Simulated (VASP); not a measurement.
# GdRh (Pm-3m) in VASP: notebook

The runs below take GdRh through single point, with r2SCAN.

Program: VASP 6.6.1. These are calculated values, not measurements. Logs are shortened: lines on timing, memory, paths and dates and some standing lists are left out, and cuts for length are marked.

### Step 1. The cell of the first run

It takes space group Pm-3m (No. 221, cubic). The conventional cell has a = 2.991 Å, b = 2.991 Å, c = 2.991 Å, α = 90.00°, β = 90.00°, γ = 90.00°. Gd (site symmetry m-3m) has 8 Rh at 2.59 Å and 6 Gd at 2.99 Å within 3.4 Å. Rh (site symmetry m-3m) has 8 Gd at 2.59 Å and 6 Rh at 2.99 Å within 3.4 Å.

### Step 2. Single point, r2SCAN, collinear spin, ferromagnetic start (volume scaled by 0.66)

POSCAR

```
GdRh
1.0
    2.9907128719      0.0000000000      0.0000000000
    0.0000000000      2.9907128719      0.0000000000
    0.0000000000      0.0000000000      2.9907128719
Gd Rh
1 1
Direct
    0.0000000000      0.0000000000      0.0000000000
    0.5000000000      0.5000000000      0.5000000000
```

INCAR.step1

```
ALGO = Normal ; EDIFF = 1E-4
ENCUT = 520 ; GGA = PE
ISMEAR = -1 ; ISPIN = 2
LASPH = True ; LCHARG = False
LMAXMIX = 6 ; LREAL = False
LWAVE = True ; MAGMOM = 7 0
NBANDS = 28 ; NELM = 150
PREC = Accurate ; SIGMA = 0.03
```

INCAR.step2

```
ALGO = Normal ; EDIFF = 1E-6
ENCUT = 520 ; ISIF = 2
ISMEAR = -1 ; ISPIN = 2
ISTART = 1 ; LASPH = True
LCHARG = False ; LMAXMIX = 6
LMIXTAU = True ; LORBIT = 11
LREAL = False ; LWAVE = False
MAGMOM = 7 0 ; METAGGA = R2SCAN
NBANDS = 28 ; NELM = 150
PREC = Accurate ; SIGMA = 0.03
```

KPOINTS

```
k-points
0
Gamma
  8 8 8
```

Potentials or basis: VASP PAW PBE potentials, release 64 (Gd, Rh_pv).

Command:

```bash
> cat potpaw_PBE.64/Gd/POTCAR potpaw_PBE.64/Rh_pv/POTCAR > POTCAR
> cp INCAR.step1 INCAR
> mpirun -np 1 vasp_std > vasp.out
> cp INCAR.step2 INCAR
> mpirun -np 1 vasp_std > vasp.out
```

OUTCAR:

```text
EDIFF = 1E-6
   ENCUT = 520
   ISIF = 2
   ISMEAR = -1
   ISPIN = 2
   ISTART = 1
   LASPH = True
   LORBIT = 11
   LREAL = False
   METAGGA = R2SCAN
   NELM = 150
   PREC = Accurate

 ion  position               nearest neighbor table
   1  0.000  0.000  0.000-   2 2.59   2 2.59   2 2.59   2 2.59   2 2.59   2 2.59   2 2.59   2 2.59

   2  0.500  0.500  0.500-   1 2.59   1 2.59   1 2.59   1 2.59   1 2.59   1 2.59   1 2.59   1 2.59

  LATTYP: Found a simple cubic cell.
 ALAT       =     2.9907128719

  Lattice vectors:

 A1 = (   2.9907128719,   0.0000000000,   0.0000000000)
 A2 = (   0.0000000000,   2.9907128719,   0.0000000000)
 A3 = (   0.0000000000,   0.0000000000,   2.9907128719)

Analysis of symmetry for initial positions (statically):
=====================================================================
 Subroutine PRICEL returns:
 Original cell was already a primitive cell.

 Routine SETGRP: Setting up the symmetry group for a
 simple cubic supercell.

 Subroutine GETGRP returns: Found 48 space group operations
 (whereof 48 operations were pure point group operations)
 out of a pool of 48 trial point group operations.

The static configuration has the point symmetry O_h .

Analysis of symmetry for dynamics (positions and initial velocities):
=====================================================================
 Subroutine PRICEL returns:
 Original cell was already a primitive cell.

 Routine SETGRP: Setting up the symmetry group for a
 simple cubic supercell.

 Subroutine GETGRP returns: Found 48 space group operations
 (whereof 48 operations were pure point group operations)
 out of a pool of 48 trial point group operations.

The dynamic configuration has the point symmetry O_h .

Analysis of structural, dynamic, and magnetic symmetry:
=====================================================================
 Subroutine PRICEL returns:
 Original cell was already a primitive cell.

 Routine SETGRP: Setting up the symmetry group for a
 simple cubic supercell.

 Subroutine GETGRP returns: Found 48 space group operations
 (whereof 48 operations were pure point group operations)
 out of a pool of 48 trial point group operations.

The overall configuration has the point symmetry O_h .

 Subroutine INISYM returns: Found 48 space group operations
 (whereof 48 operations are pure point group operations),
 and found     1 'primitive' translations

----------------------------------------------------------------------------------------

                                     Primitive cell

  volume of cell :      26.7500

  direct lattice vectors                    reciprocal lattice vectors
     2.990712872  0.000000000  0.000000000     0.334368441  0.000000000  0.000000000
     0.000000000  2.990712872  0.000000000     0.000000000  0.334368441  0.000000000
     0.000000000  0.000000000  2.990712872     0.000000000  0.000000000  0.334368441

  length of vectors
     2.990712872  2.990712872  2.990712872     0.334368441  0.334368441  0.334368441

  position of ions in fractional coordinates (direct lattice)
     0.000000000  0.000000000  0.000000000
     0.500000000  0.500000000  0.500000000

  ion indices of the primitive-cell ions
   primitive index   ion index
                 1           1
                 2           2

----------------------------------------------------------------------------------------

 KPOINTS: k-points

Automatic generation of k-mesh.
 Grid dimensions read from file:
 generate k-points for:    8    8    8

 Generating k-lattice:

  Cartesian coordinates                     Fractional coordinates (reciprocal lattice)
     0.041796055  0.000000000  0.000000000     0.125000000  0.000000000  0.000000000
     0.000000000  0.041796055  0.000000000     0.000000000  0.125000000  0.000000000
     0.000000000  0.000000000  0.041796055     0.000000000  0.000000000  0.125000000

  Length of vectors
     0.041796055  0.041796055  0.041796055

  Shift w.r.t. Gamma in fractional coordinates (k-lattice)
     0.000000000  0.000000000  0.000000000

 Subroutine IBZKPT returns following result:
 ===========================================

 Found     35 irreducible k-points:

 Following reciprocal coordinates:
            Coordinates               Weight
  0.000000  0.000000  0.000000      1.000000
  0.125000  0.000000  0.000000      6.000000
  0.250000  0.000000  0.000000      6.000000
  0.375000  0.000000  0.000000      6.000000
  0.500000  0.000000  0.000000      3.000000
  0.125000  0.125000  0.000000     12.000000
[... 16 lines left out ...]
  0.375000  0.375000  0.125000     24.000000
  0.500000  0.375000  0.125000     24.000000
 [... further k-points ...]
   k-points           NKPTS =     35   k-points in BZ     NKDIM =     35   number of bands    NBANDS=     28
   number of dos      NEDOS =    301   number of ions     NIONS =      2
   total plane-waves  NPLWV =  13824
   dimension x,y,z NGX =    24 NGY =   24 NGZ =   24
   dimension x,y,z NGXF=    48 NGYF=   48 NGZF=   48
   ions per type =               1   1
   NGX,Y,Z   is equivalent  to a cutoff of  13.34, 13.34, 13.34 a.u.
   NGXF,Y,Z  is equivalent  to a cutoff of  26.68, 26.68, 26.68 a.u.
 SYSTEM =  unknown system
   PREC   = accura    normal or accurate (medium, high low for compatibility)
   ISTART =      1    job   : 0-new  1-cont  2-samecut
   ICHARG =      0    charge: 1-file 2-atom 10-const
   ISPIN  =      2    spin polarized calculation?
   LNONCOLLINEAR =      F non collinear calculations
   LSORBIT =      F    spin-orbit coupling
   LASPH  =      T    aspherical Exc in radial PAW
   ENCUT  =  520.0 eV  38.22 Ry    6.18 a.u.   5.56  5.56  5.56*2*pi/ulx,y,z
   NELM   =    150;   NELMIN=  2; NELMDL=  0     # of ELM steps
   EDIFF  = 0.1E-05   stopping-criterion for ELM
   LREAL  =      F    real-space projection
   EDIFFG = 0.1E-04   stopping-criterion for IOM
   NSW    =      0    number of steps for IOM
   IBRION =     -1    ionic relax: 0-MD 1-quasi-New 2-CG
   NFREE  =      0    steps in history (QN), initial steepest desc. (CG)
   ISIF   =      2    stress and relaxation
   ISYM   =      2    0-nonsym 1-usesym 2-fastsym
   POTIM  = 0.5000    time-step for ionic-motion
   TEBEG  =    0.0;   TEEND  =   0.0 temperature during run
   PSTRESS=    0.0 pullay stress
   NELECT =      33.0000    total number of electrons
   NUPDOWN=      -1.0000    fix difference up-down
   EMIN   =  10.00;   EMAX   =-10.00  energy-range for DOS
   EFERMI =   0.00;   METHOD = LEGACY
   ISMEAR =    -1;   SIGMA  =   0.03  broadening in eV -4-tet -1-fermi 0-gaus
   EFERMI_NEDOS =   21; number of points for ismear=-14 and -15
   IALGO  =     38    algorithm
   IMIX   =      4    mixing-type and parameters
     AMIX     =   0.40;   BMIX     =  1.00
     AMIX_MAG =   1.60;   BMIX_MAG =  1.00
  volume/ion in A,a.u.               =      13.38        90.26
  Fermi-wavevector in a.u.,A,eV,Ry     =   1.755785  3.317953 41.943799  3.082782
  Thomas-Fermi vector in A             =   2.825463
   LORBIT       =     11    0 simple, 1 ext, 2 COOP (PROOUT), +10 PAW based schemes
   METAGGA = R2SCAN    functional components
   LHFCALC =     F    Hartree Fock is set to
   AEXX    =    0.0000 exact exchange contribution
   IVDW    =     0    specifies the selected vdW correction
   LEPSILON=     F    determine dielectric tensor
   LRPA    =     F    only Hartree local field effects (RPA)
 spin polarized calculation
  energy-cutoff  :      520.00
  volume of cell :       26.75
 maximum number of plane-waves:       739
 NGX is ok and might be reduce to    24
   NGX = 11   NGY = 11   NGZ = 11

 number of electron      32.9999988 magnetization       6.9386535

 Free energy of the ion-electron system (eV)
  ---------------------------------------------------
  ext. energy  EPLUGINS =         0.00000000
  ---------------------------------------------------
  free energy    TOTEN  =       -63.20474564 eV

  energy without entropy =      -63.19985089  energy(sigma->0) =      -63.20229826

 E-fermi :  11.5758     XC(G=0): -15.6616

 val. band max:       11.5453774106   @ k =   0.5000   0.2500   0.1250
 cond. band min:      11.5828288826   @ k =   0.5000   0.2500   0.2500
 fundamental gap:      0.0374514720
 Fermi energy:        11.5758332555

 spin component 1

 k-point     1 :       0.0000    0.0000    0.0000
  band No.  band energies     occupation
      1     -37.0011      1.00000
      2     -37.0011      1.00000
      3     -37.0011      1.00000
      4     -35.1195      1.00000
      5     -11.1584      1.00000
      6     -11.1584      1.00000
[... 20 lines left out ...]
     27      24.1483      0.00000
     28      24.1483      0.00000

 k-point     2 :       0.1250    0.0000    0.0000
  band No.  band energies     occupation
      1     -37.0693      1.00000
      2     -36.9978      1.00000
      3     -36.9978      1.00000
      4     -35.0370      1.00000
      5     -11.5419      1.00000
      6     -11.1549      1.00000
[... 20 lines left out ...]
     27      26.1181      0.00000
     28      26.1181      0.00000

 k-point     3 :       0.2500    0.0000    0.0000
  band No.  band energies     occupation
      1     -37.2176      1.00000
      2     -36.9900      1.00000
      3     -36.9900      1.00000
      4     -34.8526      1.00000
      5     -12.3784      1.00000
      6     -11.1468      1.00000
[... 616 lines left out ...]
      3     -36.9937      1.00000
      4     -34.6692      1.00000
      5     -12.7065      1.00000
      6     -12.6087      1.00000
[... 20 lines left out ...]
     27      26.7086      0.00000
     28      27.9939      0.00000

 k-point    24 :       0.5000    0.3750    0.1250
  band No.  band energies     occupation
      1     -37.1919      1.00000
      2     -37.1338      1.00000
      3     -36.9905      1.00000
      4     -34.6676      1.00000
      5     -12.8912      1.00000
      6     -12.5899      1.00000
[... 20 lines left out ...]
     27      26.7488      0.00000
     28      26.8441      0.00000

 [... further k-points ...]

 spin component 2

 k-point     1 :       0.0000    0.0000    0.0000
  band No.  band energies     occupation
      1     -37.1615      1.00000
      2     -37.1615      1.00000
      3     -37.1615      1.00000
      4     -31.5391      1.00000
      5      -8.6096      1.00000
      6      -8.6096      1.00000
[... 20 lines left out ...]
     27      25.3690      0.00000
     28      25.3690      0.00000

 k-point     2 :       0.1250    0.0000    0.0000
  band No.  band energies     occupation
      1     -37.2010      1.00000
      2     -37.1584      1.00000
      3     -37.1584      1.00000
      4     -31.4761      1.00000
      5      -9.0817      1.00000
      6      -8.6084      1.00000
[... 20 lines left out ...]
     27      27.3594      0.00000
     28      27.3594      0.00000

 k-point     3 :       0.2500    0.0000    0.0000
  band No.  band energies     occupation
      1     -37.2942      1.00000
      2     -37.1509      1.00000
      3     -37.1509      1.00000
      4     -31.3237      1.00000
      5     -10.0829      1.00000
      6      -8.6060      1.00000
[... 616 lines left out ...]
      3     -37.1548      1.00000
      4     -31.0255      1.00000
      5     -10.4315      1.00000
      6     -10.3068      1.00000
[... 20 lines left out ...]
     27      28.0159      0.00000
     28      28.8405      0.00000

 k-point    24 :       0.5000    0.3750    0.1250
  band No.  band energies     occupation
      1     -37.3320      1.00000
      2     -37.2928      1.00000
      3     -37.1520      1.00000
      4     -31.0033      1.00000
      5     -10.6353      1.00000
      6     -10.2831      1.00000
[... 20 lines left out ...]
     27      28.0169      0.00000
     28      28.2849      0.00000

 [... further k-points ...]

------------------------ aborting loop because EDIFF is reached ----------------------------------------

  FORCE on cell =-STRESS in cart. coord.  units (eV):
  Direction    XX          YY          ZZ          XY          YZ          ZX
  --------------------------------------------------------------------------------------
  -------------------------------------------------------------------------------------
  Total       19.1734777     19.1734777     19.1734777      0.0000000      0.0000000     -0.0000000
  in kB     1148.3844802   1148.3844802   1148.3844802      0.0000000      0.0000000     -0.0000000
  external PRESSURE =    1148.3844802 kB  Pullay stress =       0.0000000 kB

 VOLUME and BASIS-vectors are now :
 -----------------------------------------------------------------------------
  energy-cutoff  :      520.00
  volume of cell :       26.75
      direct lattice vectors                 reciprocal lattice vectors
     2.990712872  0.000000000  0.000000000     0.334368441  0.000000000  0.000000000
     0.000000000  2.990712872  0.000000000     0.000000000  0.334368441  0.000000000
     0.000000000  0.000000000  2.990712872     0.000000000  0.000000000  0.334368441

 POSITION                                       TOTAL-FORCE (eV/Angst)
 -----------------------------------------------------------------------------------
      0.00000      0.00000      0.00000         0.000000      0.000000      0.000000
      1.49536      1.49536      1.49536         0.000000      0.000000      0.000000
 -----------------------------------------------------------------------------------
    total drift:                                0.000000      0.000000     -0.000000

  FREE ENERGIE OF THE ION-ELECTRON SYSTEM (eV)
  ---------------------------------------------------
  free  energy   TOTEN  =       -63.2047456383 eV

  energy  without entropy=      -63.1998508854  energy(sigma->0) =      -63.20229826

 total charge

# of ion       s       p       d       f       tot
--------------------------------------------------
    1        2.124   5.671   1.036   7.060  15.891
    2        0.594   6.259   7.676   0.000  14.529
--------------------------------------------------
tot          2.718  11.930   8.712   7.060  30.420

 magnetization (x)

# of ion       s       p       d       f       tot
--------------------------------------------------
    1        0.015  -0.099   0.129   6.735   6.780
    2       -0.035   0.023  -0.151   0.000  -0.163
--------------------------------------------------
tot         -0.020  -0.076  -0.022   6.735   6.617
```

Run time: 2 min. Hardware: 1 thread of AMD EPYC 9R45 (Zen 5), shared host; peak memory 0.17 GiB.

What came out:

```yaml
Free_energy: -63.2047 eV
Pressure: 114.8 GPa
Net_moment: 6.94 μB per cell
Site_moments: Gd +6.78; Rh -0.16 μB
Valence_electrons_inside_the_program's_atomic_spheres: Gd 15.89; Rh 14.53
```

Caveat: the PAW data sets were made with another functional, which shifts forces and pressure a little; spin-orbit coupling is left out, which moves the levels of the heavy elements; without U or exact exchange the f levels are misplaced, which can shift volumes.

### Step 3. Single point, r2SCAN, collinear spin, ferromagnetic start (volume scaled by 0.74)

POSCAR

```
GdRh
1.0
    3.1069718228      0.0000000000      0.0000000000
    0.0000000000      3.1069718228      0.0000000000
    0.0000000000      0.0000000000      3.1069718228
Gd Rh
1 1
Direct
    0.0000000000      0.0000000000      0.0000000000
    0.5000000000      0.5000000000      0.5000000000
```

INCAR.step1

```
PREC = Accurate
ENCUT = 520
ISMEAR = -1
SIGMA = 0.03
LREAL = False
LASPH = True
NELM = 150
ISPIN = 2
MAGMOM = 7 0
LMAXMIX = 6
NBANDS = 28
GGA = PE
ALGO = Normal
EDIFF = 1E-4
LWAVE = True
LCHARG = False
```

INCAR.step2

```
PREC = Accurate
ENCUT = 520
EDIFF = 1E-6
ISMEAR = -1
SIGMA = 0.03
LREAL = False
LASPH = True
NELM = 150
ALGO = Normal
ISIF = 2
LWAVE = False
LCHARG = False
ISPIN = 2
MAGMOM = 7 0
LORBIT = 11
LMAXMIX = 6
METAGGA = R2SCAN
LMIXTAU = True
NBANDS = 28
ISTART = 1
```

KPOINTS

```
Automatic mesh
0
Gamma
  8 8 8
```

Potentials or basis: VASP PAW PBE potentials, release 64 (Gd, Rh_pv).

Command:

```bash
> cat potpaw_PBE.64/Gd/POTCAR potpaw_PBE.64/Rh_pv/POTCAR > POTCAR
> cp INCAR.step1 INCAR
> mpirun -np 1 vasp_std > vasp.out
> cp INCAR.step2 INCAR
> mpirun -np 1 vasp_std > vasp.out
```

Wall time 96 s (1 thread of Intel Xeon 6975P-C (Granite Rapids), shared host); peak memory 0.2 GiB.

The run converged. Its results:

- Free energy: -65.0155 eV
- Pressure: 67.3 GPa
- Band gap on the k mesh: zero (filled and empty bands overlap)
- Net moment: 7.02 μB per cell
- Site moments: Gd +6.83; Rh -0.19 μB
- Valence electrons inside the program's atomic spheres: Gd 15.66; Rh 14.32

Levels at points of the mesh, in eV from the Fermi level:
Spin up:
| k point | band 17 | band 18 | band 19 | band 20 | band 21 | band 22 | band 23 | band 24 |
| --- | --- | --- | --- | --- | --- | --- | --- | --- |
| (0.00, 0.00, 0.00) | -4.59 | -2.88 | -2.88 | -2.88 | 2.26 | 2.26 | 7.88 | 7.88 |
| (0.50, 0.00, 0.00) | -3.25 | -2.33 | -2.33 | -1.79 | -1.27 | 1.59 | 1.97 | 1.97 |
| (0.50, 0.50, 0.00) | -4.53 | -4.49 | -0.99 | 0.19 | 3.24 | 3.55 | 3.55 | 7.14 |
| (0.50, 0.50, 0.50) | -3.09 | -2.63 | -2.63 | -2.63 | -0.91 | -0.91 | 7.54 | 9.30 |
Spin down:
| k point | band 10 | band 11 | band 12 | band 13 | band 14 | band 15 | band 16 | band 17 |
| --- | --- | --- | --- | --- | --- | --- | --- | --- |
| (0.00, 0.00, 0.00) | -6.33 | -2.92 | -2.92 | -2.92 | 2.16 | 2.16 | 2.16 | 2.30 |
| (0.50, 0.00, 0.00) | -2.89 | -2.89 | -2.69 | -2.20 | -0.03 | 0.87 | 2.56 | 2.56 |
| (0.50, 0.50, 0.00) | -4.43 | -4.43 | -1.32 | 0.23 | 1.65 | 1.65 | 2.25 | 2.29 |
| (0.50, 0.50, 0.50) | -2.84 | -1.95 | -1.95 | -1.95 | -1.24 | -1.24 | 1.52 | 2.29 |

Caveat: the PAW data sets were made with another functional, which shifts forces and pressure a little; spin-orbit coupling is left out, which moves the levels of the heavy elements; without U or exact exchange the f levels are misplaced, which can shift volumes. The state reached can hang on the start; a lower one may exist.

[end of part 1 of 2]
